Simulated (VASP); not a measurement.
# Re2C (P6_3/mmc) in VASP: notebook

The runs below take Re2C through single point, relaxation of shape and atoms at fixed volume, with PBEsol.

Everything below comes from runs of VASP 6.6.1. Logs are shortened: lines on timing, memory, paths and dates and some standing lists are left out, and cuts for length are marked.

**1. The cell of the first run**

Symmetry: P6_3/mmc, No. 194, hexagonal system. Conventional cell: a = 2.865 Å, b = 2.865 Å, c = 9.901 Å, α = 90.00°, β = 90.00°, γ = 120.00°. Within 2.9 Å of Re (site symmetry 3m) lie 3 C at 2.17 Å and 10 Re at 2.71 to 2.87 Å. C (site symmetry -6m2) has 6 Re at 2.17 Å and 6 C at 2.87 Å within 2.9 Å.

**2. Single point, PBEsol (volume scaled by 1.03, then relaxed in part)**

The input, INCAR:

```
SYSTEM = Re2C
PREC = Accurate
ENCUT = 520
EDIFF = 1E-7
ISMEAR = 0
SIGMA = 0.1
LREAL = .False.
LASPH = .True.
NELM = 80
ALGO = Normal
ISIF = 2
LWAVE = .False.
LCHARG = .False.
GGA = PS
NBANDS = 27
```

The input, KPOINTS:

```
Automatic mesh
0
Gamma
  15 15 4
  0 0 0
```

The input, POSCAR:

```
Re2C
1.0
    2.8653254132      0.0000000000      0.0000000000
   -1.4326627066      2.4814445980      0.0000000000
    0.0000000000      0.0000000000      9.9014948800
Re C
4 2
Direct
    0.3333333333      0.6666666667      0.6085105943
    0.6666666667      0.3333333333      0.1085105943
    0.6666666667      0.3333333333      0.3914894057
    0.3333333333      0.6666666667      0.8914894057
    0.3333333333      0.6666666667      0.2500000000
    0.6666666667      0.3333333333      0.7500000000
```

Potentials or basis: VASP PAW PBE potentials, release 64 (Re, C).

The run is started by

```
$ cat potpaw_PBE.64/Re/POTCAR potpaw_PBE.64/C/POTCAR > POTCAR
$ mpirun -np 1 vasp_std > vasp.out
```

OUTCAR:

```text
SYSTEM = Re2C
   PREC = Accurate
   ENCUT = 520
   EDIFF = 1E-7
   ISMEAR = 0
   LREAL = .False.
   LASPH = .True.
   NELM = 80
   ISIF = 2
   GGA = PS

 ion  position               nearest neighbor table
   1  0.333  0.667  0.609-   6 2.17   6 2.17   6 2.17   3 2.71   3 2.71   3 2.71   4 2.80
   2  0.667  0.333  0.109-   5 2.17   5 2.17   5 2.17   4 2.71   4 2.71   4 2.71   3 2.80
   3  0.667  0.333  0.391-   5 2.17   5 2.17   5 2.17   1 2.71   1 2.71   1 2.71   2 2.80
   4  0.333  0.667  0.891-   6 2.17   6 2.17   6 2.17   2 2.71   2 2.71   2 2.71   1 2.80
   5  0.333  0.667  0.250-   2 2.17   3 2.17   2 2.17   3 2.17   2 2.17   3 2.17
   6  0.667  0.333  0.750-   1 2.17   4 2.17   1 2.17   4 2.17   1 2.17   4 2.17

  LATTYP: Found a hexagonal cell.
 ALAT       =     2.8653254132
 C/A-ratio  =     3.4556266574

  Lattice vectors:

 A1 = (   2.8653254132,   0.0000000000,   0.0000000000)
 A2 = (  -1.4326627066,   2.4814445980,   0.0000000000)
 A3 = (   0.0000000000,   0.0000000000,   9.9014948800)

Analysis of symmetry for initial positions (statically):
=====================================================================
 Subroutine PRICEL returns:
 Original cell was already a primitive cell.

 Routine SETGRP: Setting up the symmetry group for a
 hexagonal supercell.

 Subroutine GETGRP returns: Found 24 space group operations
 (whereof 12 operations were pure point group operations)
 out of a pool of 24 trial point group operations.

The static configuration has the point symmetry D_3d.
 The point group associated with its full space group is D_6h.

Analysis of symmetry for dynamics (positions and initial velocities):
=====================================================================
 Subroutine PRICEL returns:
 Original cell was already a primitive cell.

 Routine SETGRP: Setting up the symmetry group for a
 hexagonal supercell.

 Subroutine GETGRP returns: Found 24 space group operations
 (whereof 12 operations were pure point group operations)
 out of a pool of 24 trial point group operations.

The dynamic configuration has the point symmetry D_3d.
 The point group associated with its full space group is D_6h.

 Subroutine INISYM returns: Found 24 space group operations
 (whereof 12 operations are pure point group operations),
 and found     1 'primitive' translations

----------------------------------------------------------------------------------------

                                     Primitive cell

  volume of cell :      70.4011

  direct lattice vectors                    reciprocal lattice vectors
     2.865325413  0.000000000  0.000000000     0.349000499  0.201495532  0.000000000
    -1.432662707  2.481444598  0.000000000     0.000000000  0.402991064  0.000000000
     0.000000000  0.000000000  9.901494880     0.000000000  0.000000000  0.100994851

  length of vectors
     2.865325413  2.865325413  9.901494880     0.402991064  0.402991064  0.100994851

  position of ions in fractional coordinates (direct lattice)
     0.333333333  0.666666667  0.608510594
     0.666666667  0.333333333  0.108510594
     0.666666667  0.333333333  0.391489406
     0.333333333  0.666666667  0.891489406
     0.333333333  0.666666667  0.250000000
     0.666666667  0.333333333  0.750000000

  ion indices of the primitive-cell ions
   primitive index   ion index
                 1           1
                 2           2
                 3           3
                 4           4
                 5           5
                 6           6

----------------------------------------------------------------------------------------

 KPOINTS: Automatic mesh

Automatic generation of k-mesh.
 Grid dimensions read from file:
 generate k-points for:   15   15    4

 Generating k-lattice:

  Cartesian coordinates                     Fractional coordinates (reciprocal lattice)
     0.023266700  0.013433035  0.000000000     0.066666667  0.000000000  0.000000000
     0.000000000  0.026866071  0.000000000     0.000000000  0.066666667  0.000000000
[... 51 lines left out ...]

 E-fermi :   8.4137     XC(G=0): -13.7726

 val. band max:        8.3822278056   @ k =   0.2667   0.1333   0.0000
 cond. band min:       8.4199339323   @ k =   0.2000   0.0667   0.5000
 fundamental gap:      0.0377061267
 Fermi energy:         8.4136624200

 k-point     1 :       0.0000    0.0000    0.0000
  band No.  band energies     occupation
      1      -5.9375      2.00000
      2      -5.2950      2.00000
      3      -1.1126      2.00000
      4       0.1679      2.00000
      5       2.5787      2.00000
      6       3.0631      2.00000
[... 19 lines left out ...]
     26      10.9537      0.00000
     27      12.6612      0.00000

 k-point     2 :       0.0667   -0.0000    0.0000
  band No.  band energies     occupation
      1      -5.8369      2.00000
      2      -5.2270      2.00000
      3      -0.9489      2.00000
      4       0.3063      2.00000
      5       2.6648      2.00000
      6       2.9700      2.00000
[... 19 lines left out ...]
     26      11.3947      0.00000
     27      12.6680      0.00000

 k-point     3 :       0.1333   -0.0000    0.0000
  band No.  band energies     occupation
      1      -5.5496      2.00000
      2      -5.0340      2.00000
      3      -0.4803      2.00000
      4       0.6852      2.00000
      5       2.5299      2.00000
      6       2.9308      2.00000
[... 19 lines left out ...]
     26      12.4346      0.00000
     27      12.5560      0.00000

 k-point     4 :       0.2000   -0.0000    0.0000
  band No.  band energies     occupation
      1      -5.1178      2.00000
      2      -4.7454      2.00000
      3       0.2141      2.00000
      4       1.1762      2.00000
      5       1.8819      2.00000
      6       3.1875      2.00000
[... 19 lines left out ...]
     26      12.6694      0.00000
     27      13.4542      0.00000
[... 516 lines left out ...]
      4       1.5525      2.00000
      5       2.0053      2.00000
      6       2.2252      2.00000
[... 19 lines left out ...]
     26      12.8823      0.00000
     27      13.0450      0.00000

 k-point    23 :       0.3333    0.2000    0.0000
  band No.  band energies     occupation
      1      -3.3844      2.00000
      2      -3.2749      2.00000
      3       0.7874      2.00000
      4       1.1929      2.00000
      5       2.1050      2.00000
      6       2.2271      2.00000
[... 19 lines left out ...]
     26      12.6751      0.00000
     27      13.4925      0.00000

 k-point    24 :       0.4000    0.2000    0.0000
  band No.  band energies     occupation
      1      -3.2958      2.00000
      2      -3.1661      2.00000
      3       0.6653      2.00000
      4       1.0466      2.00000
      5       2.0463      2.00000
      6       2.4779      2.00000
[... 19 lines left out ...]
     26      12.9750      0.00000
     27      13.7572      0.00000

 [... further k-points ...]
[... 5 lines left out ...]
  --------------------------------------------------------------------------------------
  -------------------------------------------------------------------------------------
  Total       -4.6071658     -4.6071658     -4.5061424      0.0000000      0.0000000      0.0000000
  in kB     -104.8492006   -104.8492006   -102.5501239      0.0000000      0.0000000      0.0000000
  external PRESSURE =    -104.0828417 kB  Pullay stress =       0.0000000 kB

 VOLUME and BASIS-vectors are now :
 -----------------------------------------------------------------------------
  energy-cutoff  :      520.00
  volume of cell :       70.40
      direct lattice vectors                 reciprocal lattice vectors
     2.865325413  0.000000000  0.000000000     0.349000499  0.201495532  0.000000000
    -1.432662707  2.481444598  0.000000000     0.000000000  0.402991064  0.000000000
     0.000000000  0.000000000  9.901494880     0.000000000  0.000000000  0.100994851

 POSITION                                       TOTAL-FORCE (eV/Angst)
 -----------------------------------------------------------------------------------
     -0.00000      1.65430      6.02516         0.000000      0.000000     -0.144697
      1.43266      0.82715      1.07442         0.000000     -0.000000     -0.144697
      1.43266      0.82715      3.87633         0.000000     -0.000000      0.144697
     -0.00000      1.65430      8.82708        -0.000000      0.000000      0.144697
     -0.00000      1.65430      2.47537         0.000000      0.000000      0.000000
      1.43266      0.82715      7.42612        -0.000000      0.000000      0.000000
 -----------------------------------------------------------------------------------
    total drift:                               -0.000000      0.000000     -0.000000

  FREE ENERGIE OF THE ION-ELECTRON SYSTEM (eV)
  ---------------------------------------------------
  free  energy   TOTEN  =       -73.2575883408 eV

  energy  without entropy=      -73.2519395090  energy(sigma->0) =      -73.25476392
```

Wall time 3.9 min (1 thread of Intel Xeon Platinum 8259CL at 2.50GHz (Skylake/Cascade Lake), shared host); peak memory 0.29 GiB.

What came out:

| Property | Result |
| --- | --- |
| Free energy | -73.2576 eV |
| Pressure | -10.4 GPa |
| Largest force | 0.145 eV/Å |
| Band gap on the k mesh | zero (band 18 reaches 10.23 eV, above the bottom of band 19 at 7.08 eV) |

Forces on the atoms (eV/Å):
```
Re   0.000  0.000 -0.145
Re   0.000  0.000 -0.145
Re   0.000  0.000  0.145
Re   0.000  0.000  0.145
C    0.000  0.000  0.000
C    0.000  0.000  0.000
```

Caveat: the cell differs from its parent crystal (volume scaled by 1.03, then relaxed in part); the PAW data sets were made with another functional, which shifts forces and pressure a little; spin-orbit coupling is left out, which moves the levels of the heavy elements.

**3. Single point, PBEsol (volume scaled by 1.06, then relaxed in part)**

The input, INCAR:

```
PREC = Accurate
ENCUT = 520
EDIFF = 1E-6
ISMEAR = 0
SIGMA = 0.1
LREAL = False
LASPH = True
NELM = 100
ALGO = Normal
ISIF = 2
LWAVE = False
LCHARG = False
GGA = PS
NBANDS = 27
```

The input, KPOINTS:

```
Automatic mesh
0
Gamma
  15 15 4
```

The input, POSCAR:

```
Re2C
1.0
    2.8955617860      0.0000000000      0.0000000000
   -1.4477808930      2.5076300649      0.0000000000
    0.0000000000      0.0000000000      9.9781869893
Re C
4 2
Direct
    0.3333333333      0.6666666667      0.6086712663
    0.6666666667      0.3333333333      0.1086712663
    0.6666666667      0.3333333333      0.3913287337
    0.3333333333      0.6666666667      0.8913287337
    0.3333333333      0.6666666667      0.2500000000
    0.6666666667      0.3333333333      0.7500000000
```

Potentials or basis: VASP PAW PBE potentials, release 64 (Re, C).

The run is started by

```
$ cat potpaw_PBE.64/Re/POTCAR potpaw_PBE.64/C/POTCAR > POTCAR
$ mpirun -np 1 vasp_std > vasp.out
```

Run time: 3.8 min. Hardware: 1 thread of Intel Xeon Platinum 8259CL at 2.50GHz (Skylake/Cascade Lake), shared host; peak memory 0.28 GiB.

The run converged. Its results:

```
Free energy            : -73.0565 eV
Pressure               : -20.8 GPa
Largest force          : 0.125 eV/Å
Band gap on the k mesh : zero (band 18 reaches 9.77 eV, above the bottom of band 19 at 6.76 eV)
```

Forces on the atoms (eV/Å):
```
Re   0.000  0.000 -0.125
Re   0.000  0.000 -0.125
Re   0.000  0.000  0.125
Re   0.000  0.000  0.125
C    0.000  0.000  0.000
C    0.000  0.000  0.000
```

Stress tensor (GPa, compression positive):
```
-20.85   0.00   0.00
  0.00 -20.85   0.00
  0.00   0.00 -20.67
```

Levels at points of the mesh, in eV from the Fermi level:
```csv
k point,band 14,band 15,band 16,band 17,band 18,band 19,band 20,band 21,band 22,band 23
"(0.00, 0.00, 0.00)",-1.85,-1.85,-1.74,-1.73,-1.73,0.37,0.37,0.50,0.53,0.53
"(0.00, 0.00, 0.50)",-1.95,-1.95,-1.95,-1.00,-1.00,-1.00,-1.00,1.10,1.10,1.80
```

Caveat: the cell differs from its parent crystal (volume scaled by 1.06, then relaxed in part); the PAW data sets were made with another functional, which shifts forces and pressure a little; spin-orbit coupling is left out, which moves the levels of the heavy elements.

**4. Single point, PBEsol (volume scaled by 1.10, then relaxed in part)**

The input, INCAR:

```
SYSTEM = Re2C
PREC     = Accurate       ! precision mode
ENCUT    = 520            ! plane-wave cutoff, eV
EDIFF    = 1E-7           ! SCF threshold, eV
ISMEAR   = 0              ! smearing method
SIGMA    = 0.1            ! smearing width, eV
LREAL    = .False.        ! projectors in reciprocal space
LASPH    = .True.         ! aspherical terms in the spheres
NELM     = 60             ! most SCF steps
ALGO     = Normal         ! electronic algorithm
ISIF     = 2              ! what is computed and relaxed
LWAVE    = .False.        ! write WAVECAR
LCHARG   = .False.        ! write CHGCAR
GGA      = PS             ! functional
NBANDS   = 27             ! bands
```

The input, KPOINTS:

```
Automatic mesh
0
Gamma
  15 15 4
  0 0 0
```

The input, POSCAR:

```
Re2C
1.0
    2.9351936304      0.0000000000      0.0000000000
   -1.4675968152      2.5419522489      0.0000000000
    0.0000000000      0.0000000000     10.0769851465
Re C
4 2
Direct
    0.3333333333      0.6666666667      0.6089023947
    0.6666666667      0.3333333333      0.1089023947
    0.6666666667      0.3333333333      0.3910976053
    0.3333333333      0.6666666667      0.8910976053
    0.3333333333      0.6666666667      0.2500000000
    0.6666666667      0.3333333333      0.7500000000
```

The run is started by

```
$ cat potpaw_PBE.64/Re/POTCAR potpaw_PBE.64/C/POTCAR > POTCAR
$ mpirun -np 1 vasp_std > vasp.out
```

Wall time 3.5 min (1 thread of Intel Xeon Platinum 8259CL at 2.50GHz (Skylake/Cascade Lake), shared host); peak memory 0.29 GiB.

Results (log left out):

- Free energy: -72.6020 eV
- Pressure: -32.1 GPa
- Largest force: 0.101 eV/Å
- Band gap on the k mesh: zero (band 18 reaches 9.19 eV, above the bottom of band 19 at 6.36 eV)

Forces on the atoms (eV/Å):
```
Re   0.000  0.000 -0.101
Re   0.000  0.000 -0.101
Re   0.000  0.000  0.101
Re   0.000  0.000  0.101
C    0.000  0.000  0.000
C    0.000  0.000  0.000
```

Stress tensor (GPa, compression positive):
```
-32.18   0.00   0.00
  0.00 -32.18   0.00
  0.00   0.00 -32.06
```

Levels at points of the mesh, in eV from the Fermi level:
```
           k point  band 15  band 16  band 17  band 18  band 19  band 20  band 21  band 22
(0.00, 0.00, 0.00)    -1.78    -1.67    -1.63    -1.63     0.34     0.34     0.50     0.50
(0.00, 0.00, 0.50)    -1.84    -1.84    -0.96    -0.96    -0.96    -0.96     1.15     1.15
```

Caveat: the cell differs from its parent crystal (volume scaled by 1.10, then relaxed in part); the PAW data sets were made with another functional, which shifts forces and pressure a little; spin-orbit coupling is left out, which moves the levels of the heavy elements.

**5. Relaxation of shape and atoms at fixed volume, PBEsol (volume scaled by 0.88)**

The input, INCAR:

```
  ALGO = Normal
  EDIFF = 1E-7
  EDIFFG = -0.01
  ENCUT = 600
  GGA = PS
  IBRION = 2
  ISIF = 4
  ISMEAR = 0
  LASPH = True
  LCHARG = False
  LREAL = False
  LWAVE = False
  NELM = 60
  NSW = 50
  PREC = Accurate
  SIGMA = 0.1
```

The input, KPOINTS:

```
k-points
0
Gamma
  15 15 4
```

The input, POSCAR:

```
Re2C
1.0
    2.7089726045      0.0000000000      0.0000000000
   -1.3544863023      2.3460390936      0.0000000000
    0.0000000000      0.0000000000      9.4642214102
Re C
4 2
Direct
    0.3333333333      0.6666666667      0.6079821093
    0.6666666667      0.3333333333      0.1079821093
    0.6666666667      0.3333333333      0.3920178907
    0.3333333333      0.6666666667      0.8920178907
    0.3333333333      0.6666666667      0.2500000000
    0.6666666667      0.3333333333      0.7500000000
```

The run is started by

```
$ cat potpaw_PBE.64/Re/POTCAR potpaw_PBE.64/C/POTCAR > POTCAR
$ mpirun -np 1 vasp_std > vasp.out
```

It took 10 min on 1 thread of Intel Xeon Platinum 8259CL at 2.50GHz (Skylake/Cascade Lake), shared host; peak memory 0.28 GiB.

Results (log left out):

| Item | Value |
| --- | --- |
| Free energy | -71.4981 eV |
| Energy gained by relaxing | 0.8 meV/atom |
| Ionic steps | 6 |
| Pressure after relaxing | 77.5 GPa |
| Band gap on the k mesh | zero (band 18 reaches 12.95 eV, above the bottom of band 19 at 8.91 eV) |

Forces in eV/Å, atoms in the order of the input:
```
Re   0.000  0.000 -0.003
Re   0.000  0.000 -0.003
Re   0.000  0.000  0.003
Re   0.000  0.000  0.003
C    0.000  0.000  0.000
C    0.000  0.000  0.000
```

The path:
| step | energy change (eV) | largest force (eV/Å) | pressure (GPa) | volume (Å³) |
| --- | --- | --- | --- | --- |
| 1 | 0.0000 | 0.3972 | 77.83 | 60.15 |
| 2 | 0.0377 | 1.2349 | 76.83 | 60.15 |
| 3 | -0.0050 | 0.0293 | 77.49 | 60.15 |
| 4 | -0.0050 | 0.0199 | 77.50 | 60.15 |
| 5 | -0.0049 | 0.0420 | 77.42 | 60.15 |
| 6 | -0.0051 | 0.0028 | 77.47 | 60.15 |

Final structure:
```
Re C
1.0
     2.70596    0.00000    0.00000
    -1.35298    2.34343    0.00000
     0.00000    0.00000    9.48527
Re C
4 2
Direct
  0.33333 0.66667 0.60750
  0.66667 0.33333 0.10750
  0.66667 0.33333 0.39250
  0.33333 0.66667 0.89250
  0.33333 0.66667 0.25000
  0.66667 0.33333 0.75000
```

Levels at points of the mesh, in eV from the Fermi level:
| k point | band 15 | band 16 | band 17 | band 18 | band 19 | band 20 | band 21 | band 22 |
| --- | --- | --- | --- | --- | --- | --- | --- | --- |
| (0.00, 0.00, 0.00) | -2.29 | -2.28 | -2.28 | -1.98 | 0.04 | 0.56 | 0.56 | 0.73 |
| (0.00, 0.00, 0.50) | -2.54 | -2.54 | -1.24 | -1.24 | -1.24 | -1.24 | 0.78 | 0.78 |

Caveat: the cell differs from its parent crystal (volume scaled by 0.88); the PAW data sets were made with another functional, which shifts forces and pressure a little; spin-orbit coupling is left out, which moves the levels of the heavy elements.

**6. Summary**

```tsv
task	cell	cutoff (eV)	gap on the mesh (eV)	pressure (GPa)	largest force (eV/Å)
single point	a = 2.865, b = 2.865, c = 9.901 Å, angles 90.0, 90.0, 120.0°, 6 atoms	520	none	-10.4	0.14
single point	a = 2.896, b = 2.896, c = 9.978 Å, angles 90.0, 90.0, 120.0°, 6 atoms	520	none	-20.8	0.12
single point	a = 2.935, b = 2.935, c = 10.077 Å, angles 90.0, 90.0, 120.0°, 6 atoms	520	none	-32.1	0.10
relaxation of shape and atoms at fixed volume	relaxed from a = 2.709, b = 2.709, c = 9.464 Å, angles 90.0, 90.0, 120.0°, 6 atoms	600	none	77.5	-
```

Alike in all rows: level PBEsol; potentials or basis VASP PAW PBE potentials, release 64 (Re, C); no spin polarisation; k mesh 15 × 15 × 4; smearing gaussian 0.1 eV.

Caveats: the PAW data sets were made with another functional, which shifts forces and pressure a little; spin-orbit coupling is left out, which moves the levels of the heavy elements.

Total energies depend on the potentials used, so only differences within one code and one set of settings carry meaning.
